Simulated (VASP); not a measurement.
# NiO: what each functional gives, and what it costs, part 3 of 5

Wanted: bands and gap of NiO from one functional after another. LASPH is on for some levels and off for others; the table marks which. The start is a cell from a database of measured crystal structures.

VASP 6.6.1, plane waves and PAW; the level of theory is named at each step.

Still holding for the runs below: The cell holds one magnetic atom, so no antiferromagnetic order fits into it. Experiment finds antiferromagnetic order in this phase (below 523 K, arxiv:1210.6675), so this ferromagnetic run describes another state.

So far. Step 3 (Bands with PBEsol): There is no gap at this level. Step 4 (Bands with PBE): There is no gap at this level.

**5. Bands with r2SCAN**

This step: r2SCAN, spin-polarised from a ferromagnetic start (one magnetic atom a cell); plane waves and PAW (Ni, O) (VASP 6.6.1).

r2SCAN adds the kinetic-energy density, costs more than a GGA and is run with LASPH.

INCAR reads:

```
SYSTEM = NiO
PREC = Accurate
ENCUT = 520
EDIFF = 1E-06
NELM = 100
ISMEAR = 0
SIGMA = 0.02
LREAL = .FALSE.
ALGO = Normal
METAGGA = R2SCAN
LASPH = .TRUE.
NBANDS = 21
ISPIN = 2
MAGMOM = 1 0
LMAXMIX = 4
LORBIT = 11
LWAVE = .FALSE.
LCHARG = .FALSE.
KPAR = 4
```

POSCAR reads:

```
NiO
1.0
    0.0000000000      2.0859016414      2.0859016414
    2.0859016414      0.0000000000      2.0859016414
    2.0859016414      2.0859016414      0.0000000000
Ni O
1 1
Direct
    0.0000000000      0.0000000000      0.0000000000
    0.5000000000      0.5000000000      0.5000000000
```

KPOINTS reads:

```
Automatic mesh
0
Gamma
6 6 6
0 0 0
```

KPOINTS_OPT reads:

```
Line mode
16
Line-mode
Reciprocal
  0.00000000   0.00000000   0.00000000 GAMMA
  0.50000000   0.00000000   0.50000000 X

  0.50000000   0.00000000   0.50000000 X
  0.50000000   0.25000000   0.75000000 W

  0.50000000   0.25000000   0.75000000 W
  0.37500000   0.37500000   0.75000000 K

  0.37500000   0.37500000   0.75000000 K
  0.00000000   0.00000000   0.00000000 GAMMA

  0.00000000   0.00000000   0.00000000 GAMMA
  0.50000000   0.50000000   0.50000000 L

  0.50000000   0.50000000   0.50000000 L
  0.62500000   0.25000000   0.62500000 U

  0.62500000   0.25000000   0.62500000 U
  0.50000000   0.25000000   0.75000000 W

  0.50000000   0.25000000   0.75000000 W
  0.50000000   0.50000000   0.50000000 L

  0.50000000   0.50000000   0.50000000 L
  0.37500000   0.37500000   0.75000000 K

  0.62500000   0.25000000   0.62500000 U
  0.50000000   0.00000000   0.50000000 X
```

PAW data sets: Ni and O (PBE family, release 64).

Run with:

```
> mpirun -np 4 vasp_std
```

Log:

```text
[banner, memory and clock lines left out]
running    4 mpi-ranks, on    1 nodes
[...]
[... a notice as in an earlier step ...]

 LDA part: xc-table for (None), standard interpolation
 POSCAR, INCAR and KPOINTS ok, starting setup
[...]
entering main loop
       N       E                     dE             d eps       ncg     rms          rms(c)
DAV:   1     0.738429129614E+02    0.73843E+02   -0.71604E+03  1464   0.967E+02
DAV:   2    -0.196835461697E+02   -0.93526E+02   -0.82636E+02  1424   0.228E+02
DAV:   3    -0.248522192172E+02   -0.51687E+01   -0.49407E+01  1553   0.520E+01
DAV:   4    -0.248985245147E+02   -0.46305E-01   -0.46270E-01  1575   0.483E+00
[...]
DAV:  15    -0.201079889357E+02   -0.30923E-05   -0.10358E-06  1368   0.119E-02    0.295E-03
DAV:  16    -0.201079877280E+02    0.12077E-05   -0.29768E-07   842   0.569E-03    0.174E-03
DAV:  17    -0.201079881325E+02   -0.40452E-06   -0.34734E-08   812   0.496E-03
   1 F= -.20107988E+02 E0= -.20107988E+02  d E =-.784347E-18  mag=     2.0000
 Start KPOINTS_OPT (optional k-point list driver)
k-point batch [1-16\160]
       N       E                     dE             ncg
DAV:   1     0.231797996802E+04   -0.44274E+04     1426
DAV:   2     0.721447749942E+03   -0.15965E+04     1414
DAV:   3     0.628951960807E+03   -0.92496E+02     1541
DAV:   4     0.628184919851E+03   -0.76704E+00     1582
DAV:   5     0.628174289000E+03   -0.10631E-01     1653
DAV:   6     0.628173939396E+03   -0.34960E-03     1704
DAV:   7     0.628173930090E+03   -0.93060E-05     1671
DAV:   8     0.628173929899E+03   -0.19106E-06     1154
[...]
k-point batch [145-160\160]
       N       E                     dE             ncg
DAV:   1     0.225844672935E+04   -0.10669E+05     1445
DAV:   2     0.671924866974E+03   -0.15865E+04     1357
DAV:   3     0.583159604983E+03   -0.88765E+02     1727
DAV:   4     0.582399460603E+03   -0.76014E+00     1635
DAV:   5     0.582390098212E+03   -0.93624E-02     1818
DAV:   6     0.582389765760E+03   -0.33245E-03     1707
DAV:   7     0.582389754810E+03   -0.10950E-04     1728
DAV:   8     0.582389754498E+03   -0.31147E-06     1220
```

It took 58 s on 4 MPI ranks of AMD EPYC 9R45, shared host; peak memory 0.55 GiB.

Parts of OUTCAR (step 5):

```text
  Total        0.3126424      0.3126424      0.3126424      0.0000000      0.0000000      0.0000000
  in kB       27.5960572     27.5960572     27.5960572      0.0000000      0.0000000      0.0000000
  external PRESSURE =      27.5960572 kB  Pullay stress =       0.0000000 kB

 POSITION                                       TOTAL-FORCE (eV/Angst)
 -----------------------------------------------------------------------------------
      0.00000      0.00000      0.00000         0.000000      0.000000      0.000000
      2.08590      2.08590      2.08590         0.000000      0.000000      0.000000
 -----------------------------------------------------------------------------------
    total drift:                                0.000000     -0.000000     -0.000000

  FREE ENERGIE OF THE ION-ELECTRON SYSTEM (eV)
  ---------------------------------------------------
  free  energy   TOTEN  =       -20.1079881325 eV

  energy  without entropy=      -20.1079881325  energy(sigma->0) =      -20.10798813

 magnetization (x)
# of ion       s       p       d       tot
------------------------------------------
    1        0.011   0.012   1.669   1.693
    2        0.028   0.248   0.000   0.277
--------------------------------------------------
tot          0.040   0.260   1.669   1.969

[... 2 parts as in an earlier step ...]

[... 1 further part left out ...]
[key lines of the parts left out:]
E-fermi :   7.6974
```

Direct gaps are counted within one spin. The valence top and the conduction bottom belong to opposite spins. At this level the cell is under a pressure of 2.8 GPa, so at these settings it is away from equilibrium.

Spin up. The electronic bands at the labelled points (eV, zero at the valence-band top; v1 is the highest filled band, c1 the lowest empty one):

| point | v4 | v3 | v2 | v1 | c1 |
| --- | --- | --- | --- | --- | --- |
| Γ | -3.12 | -2.82 | -2.82 | -2.82 | 2.20 |
| 0.53 of the way | -3.56 | -2.15 | -1.88 | -1.88 | 6.37 |
| X | -3.70 | -3.12 | -2.19 | -2.19 | 6.83 |
| 0.53 of the way | -2.88 | -2.21 | -2.19 | -2.17 | 7.94 |
| W | -2.30 | -2.30 | -2.19 | -1.76 | 9.27 |
| 0.47 of the way | -2.40 | -2.29 | -2.08 | -1.70 | 8.95 |
| K | -2.38 | -2.30 | -2.01 | -1.61 | 8.54 |
| 0.53 of the way | -2.83 | -2.06 | -1.86 | -0.46 | 5.84 |
| Γ | -3.12 | -2.82 | -2.82 | -2.82 | 2.20 |
| 0.47 of the way | -2.92 | -2.36 | -1.14 | -1.14 | 4.78 |
| L | -2.52 | -1.84 | 0.00 | 0.00 | 6.35 |
| 0.53 of the way | -2.45 | -1.96 | -1.27 | -0.58 | 8.32 |
| U | -2.38 | -2.30 | -2.01 | -1.61 | 8.54 |
| 0.53 of the way | -2.40 | -2.29 | -2.08 | -1.70 | 8.95 |
| W | -2.30 | -2.30 | -2.19 | -1.76 | 9.27 |
| 0.53 of the way | -2.47 | -1.96 | -1.27 | -0.63 | 8.41 |
| L | -2.52 | -1.84 | 0.00 | 0.00 | 6.35 |
| 0.47 of the way | -2.47 | -1.93 | -1.06 | -0.45 | 7.95 |
| K | -2.38 | -2.30 | -2.01 | -1.61 | 8.54 |
| jump to U | -2.38 | -2.30 | -2.01 | -1.61 | 8.54 |
| 0.47 of the way | -2.79 | -2.68 | -2.22 | -2.13 | 7.39 |
| X | -3.70 | -3.12 | -2.19 | -2.19 | 6.83 |

Of the projections kept (Ni, O), the largest for each band there; the rest of the weight can lie on other orbitals:

| point | v4 | v3 | v2 | v1 | c1 |
| --- | --- | --- | --- | --- | --- |
| Γ | Ni 1.00 | O 0.95 | O 0.95 | O 0.95 | Ni 0.64 |
| X | Ni 1.00 | Ni 0.95 | Ni 1.00 | Ni 1.00 | Ni 0.95 |
| W | Ni 0.88 | Ni 0.88 | Ni 1.00 | Ni 0.73 | Ni 0.76 |
| K | Ni 0.82 | Ni 1.00 | Ni 0.93 | Ni 0.61 | Ni 0.87 |
| Γ | Ni 1.00 | O 0.95 | O 0.95 | O 0.95 | Ni 0.64 |
| L | Ni 1.00 | Ni 0.90 | Ni 0.51 | Ni 0.51 | Ni 0.77 |

The electronic bands as a text plot (rows in eV, shown from -8.0 to 8.2 only):

```
    7.9 |                   +               +                 +
    7.2 |      ++ ++                       +          +   +    ++
    6.5 |    ++  +           +          +++            +++
    5.8 |                              +
    5.2 |   +                 +       +
    4.5 |                      +     +
    3.8 |  +
    3.1 | +                     +   +
    2.5 |+                       +++
    1.8 |
    1.1 |
    0.4 |
   -0.2 |                  ***         ******         *****
   -0.9 |                **   **      *     **      ***   ***
   -1.6 |    **      **** ****  *    *   *** *****************
   -2.3 | ****************** ****  ******************************
   -2.9 |***    ************************    ***********   **** **
   -3.6 | **********          ***  *                          ***
   -4.3 |**********           ** ****                           *
   -5.0 | *       **         *  *   **                         *
   -5.6 |  *        ** *** ** **     ***      ****          ***
   -6.3 |   *       ***********       * ***********************
   -7.0 |    *******     **  *         *     **     *       *  **
   -7.7 |                  **           *   *        **   **
         Γ       X    W  K        Γ      L     U  W     L   K|U X
```

The gap is 0.70 eV, between states of opposite spin. LDA gave none; this run took 4.3 times the core time.

**6. Bands with TB-mBJ**

This step: TB-mBJ, spin-polarised from a ferromagnetic start (one magnetic atom a cell); plane waves and PAW (Ni, O) (VASP 6.6.1).

TB-mBJ is a local potential fitted to gaps: it costs far less than a hybrid but gives no energy.

INCAR, as its differences from that of step 5:

```diff
@@ -4,3 +4,3 @@
 EDIFF = 1E-06
-NELM = 100
+NELM = 150
 ISMEAR = 0
@@ -9,3 +9,3 @@
 ALGO = Normal
-METAGGA = R2SCAN
+METAGGA = MBJ
 LASPH = .TRUE.
```

POSCAR is that of step 5.

KPOINTS is that of step 5.

KPOINTS_OPT is that of step 5.

Run with:

```
> mpirun -np 4 vasp_std
```

Log:

```text
[... set-up lines as in an earlier step ...]
 entering main loop
       N       E                     dE             d eps       ncg     rms          rms(c)
DAV:   1     0.177171062670E+03    0.17717E+03   -0.68494E+03  1485   0.915E+02
DAV:   2     0.894345516160E+02   -0.87737E+02   -0.77392E+02  1422   0.214E+02
DAV:   3     0.847153751067E+02   -0.47192E+01   -0.44056E+01  1576   0.482E+01
DAV:   4     0.846736112574E+02   -0.41764E-01   -0.41704E-01  1591   0.443E+00
[...]
DAV:  84     0.947458126878E+02   -0.25608E-03   -0.24482E-06  1366   0.189E-02    0.659E-02
DAV:  85     0.947462366078E+02    0.42392E-03   -0.76815E-06  1730   0.377E-02    0.664E-02
DAV:  86     0.947462366911E+02    0.83289E-07   -0.42033E-06  1448   0.251E-02
   1 F= 0.94746237E+02 E0= 0.94746237E+02  d E =-.387993E-34  mag=     2.0000
 Start KPOINTS_OPT (optional k-point list driver)
k-point batch [1-16\160]
       N       E                     dE             ncg
DAV:   1     0.273804010328E+04   -0.40074E+04     1421
DAV:   2     0.116738969044E+04   -0.15707E+04     1405
DAV:   3     0.108215441528E+04   -0.85235E+02     1559
DAV:   4     0.108143919873E+04   -0.71522E+00     1596
DAV:   5     0.108143283932E+04   -0.63594E-02     1704
DAV:   6     0.108143272040E+04   -0.11892E-03     1624
DAV:   7     0.108143271753E+04   -0.28758E-05     1686
DAV:   8     0.108143271742E+04   -0.10543E-06     1332
[...]
k-point batch [145-160\160]
       N       E                     dE             ncg
DAV:   1     0.268064747725E+04   -0.10247E+05     1445
DAV:   2     0.112376231461E+04   -0.15569E+04     1370
DAV:   3     0.103980099635E+04   -0.83961E+02     1607
DAV:   4     0.103903373031E+04   -0.76727E+00     1637
DAV:   5     0.103902729421E+04   -0.64361E-02     1854
DAV:   6     0.103902716653E+04   -0.12768E-03     1747
DAV:   7     0.103902716320E+04   -0.33291E-05     1785
DAV:   8     0.103902716310E+04   -0.99305E-07     1460
```

It took 48 s on 4 MPI ranks; peak memory 0.56 GiB; 3.1 min of CPU time.

Parts of OUTCAR (step 6):

```text
  Total      -81.7402513    -81.7402513    -81.7402513      0.0000000     -0.0000000      0.0000000
  in kB    -7214.9791097  -7214.9791097  -7214.9791097      0.0000000     -0.0000000      0.0000000
  external PRESSURE =   -7214.9791097 kB  Pullay stress =       0.0000000 kB

 POSITION                                       TOTAL-FORCE (eV/Angst)
 -----------------------------------------------------------------------------------
      0.00000      0.00000      0.00000         0.000000      0.000000      0.000000
      2.08590      2.08590      2.08590        -0.000000     -0.000000     -0.000000
 -----------------------------------------------------------------------------------
    total drift:                                0.000000     -0.000000     -0.000000

  FREE ENERGIE OF THE ION-ELECTRON SYSTEM (eV)
  ---------------------------------------------------
  free  energy   TOTEN  =        94.7462366911 eV

  energy  without entropy=       94.7462366911  energy(sigma->0) =       94.74623669

 magnetization (x)
# of ion       s       p       d       tot
------------------------------------------
    1        0.012   0.007   1.788   1.807
    2        0.019   0.168   0.000   0.187
--------------------------------------------------
tot          0.031   0.175   1.788   1.993

[... 2 parts as in an earlier step ...]

[... 1 further part left out ...]
[key lines of the parts left out:]
E-fermi :   9.2505
```

This functional is a potential without an energy, so its energies, forces and stress mean nothing and are not read.

Spin up. The electronic bands at the labelled points (eV, zero at the valence-band top; v1 is the highest filled band, c1 the lowest empty one):

| point | v4 | v3 | v2 | v1 | c1 |
| --- | --- | --- | --- | --- | --- |
| Γ | -2.78 | -2.67 | -2.67 | -2.67 | 3.51 |
| 0.53 of the way | -3.12 | -1.92 | -1.75 | -1.75 | 7.51 |
| X | -3.39 | -3.02 | -2.02 | -2.02 | 8.39 |
| 0.53 of the way | -2.58 | -2.03 | -2.02 | -1.99 | 9.43 |
| W | -2.09 | -2.09 | -2.02 | -1.56 | 10.71 |
| 0.47 of the way | -2.18 | -2.09 | -1.91 | -1.53 | 10.40 |
| K | -2.16 | -2.11 | -1.85 | -1.49 | 10.00 |
| 0.53 of the way | -2.55 | -1.85 | -1.72 | -0.44 | 6.99 |
| Γ | -2.78 | -2.67 | -2.67 | -2.67 | 3.51 |
| 0.47 of the way | -2.63 | -2.09 | -1.07 | -1.07 | 5.95 |
| L | -2.31 | -1.66 | 0.00 | 0.00 | 7.67 |
| 0.53 of the way | -2.24 | -1.77 | -1.17 | -0.53 | 9.53 |
| U | -2.16 | -2.11 | -1.85 | -1.49 | 10.00 |
| 0.53 of the way | -2.18 | -2.09 | -1.91 | -1.53 | 10.40 |
| W | -2.09 | -2.09 | -2.02 | -1.56 | 10.71 |
| 0.53 of the way | -2.25 | -1.77 | -1.17 | -0.57 | 9.61 |
| L | -2.31 | -1.66 | 0.00 | 0.00 | 7.67 |
| 0.47 of the way | -2.26 | -1.75 | -0.96 | -0.42 | 9.18 |
| K | -2.16 | -2.11 | -1.85 | -1.49 | 10.00 |
| jump to U | -2.16 | -2.11 | -1.85 | -1.49 | 10.00 |
| 0.47 of the way | -2.60 | -2.50 | -2.04 | -1.96 | 8.92 |
| X | -3.39 | -3.02 | -2.02 | -2.02 | 8.39 |

Of the projections kept (Ni, O), the largest for each band there; the rest of the weight can lie on other orbitals:

| point | v4 | v3 | v2 | v1 | c1 |
| --- | --- | --- | --- | --- | --- |
| Γ | Ni 1.00 | O 0.95 | O 0.95 | O 0.95 | Ni 0.69 |
| X | Ni 1.00 | Ni 0.96 | Ni 1.00 | Ni 1.00 | Ni 0.96 |
| W | Ni 0.88 | Ni 0.88 | Ni 1.00 | Ni 0.70 | Ni 0.81 |
| K | Ni 0.82 | Ni 1.00 | Ni 0.94 | Ni 0.60 | Ni 0.90 |
| Γ | Ni 1.00 | O 0.95 | O 0.95 | O 0.95 | Ni 0.69 |
| L | Ni 1.00 | Ni 0.90 | Ni 0.51 | Ni 0.51 | Ni 0.79 |

The electronic bands as a text plot (rows in eV, shown from -7.4 to 9.5 only):

```
    9.2 |          +        +               +                 +
    8.5 |      ++++                        +          +   +    ++
    7.8 |    ++              +          +++            +++
    7.1 |                              +
    6.4 |   +                 +       +
    5.6 |                      +     +
    4.9 |  +
    4.2 | +                     +   +
    3.5 |+                       +++
    2.8 |
    2.1 |
    1.4 |
    0.7 |
    0.0 |                  ***          ****          *****
   -0.7 |                 *   **      **   ***       **   ***
   -1.4 |            ***** ***       *   *** *****************
   -2.1 | ***********************  ******************************
   -2.8 |*****  **** *******************    ***********    ******
   -3.5 |************          *****                           **
   -4.2 |*    ******          **** **                           *
   -4.9 | **       **      *** *     *                        **
   -5.6 |   *       ***********       *************************
   -6.3 |    *******     **  *         *     **    **       * ***
   -7.0 |                  **           *****        *******
         Γ       X    W  K        Γ      L     U  W     L   K|U X
```

The gap is 2.96 eV, between states of opposite spin. LDA gave none; this run took 3.5 times the core time.

(Part 3 of 5 ends here.)

[Lines on the potential files, build, host, timing and source positions are cut from VASP's logs without a mark.]

[Logs are printed without paths, hosts, clocks, repeated set-up lines and the standing remarks that a program may print on its own settings, such as how far it seeks lower states.]

[Hosts, paths, dates, database ids (printed as entryN), source tags and the programs' standing remarks are cut or masked in the printed files.]

[A measured line is paired with the nearest computed mode of its activity, which favours agreement.]

[In band tables of VASP the shares of atoms and orbitals are scaled to a sum of 1 inside the atoms' spheres.]
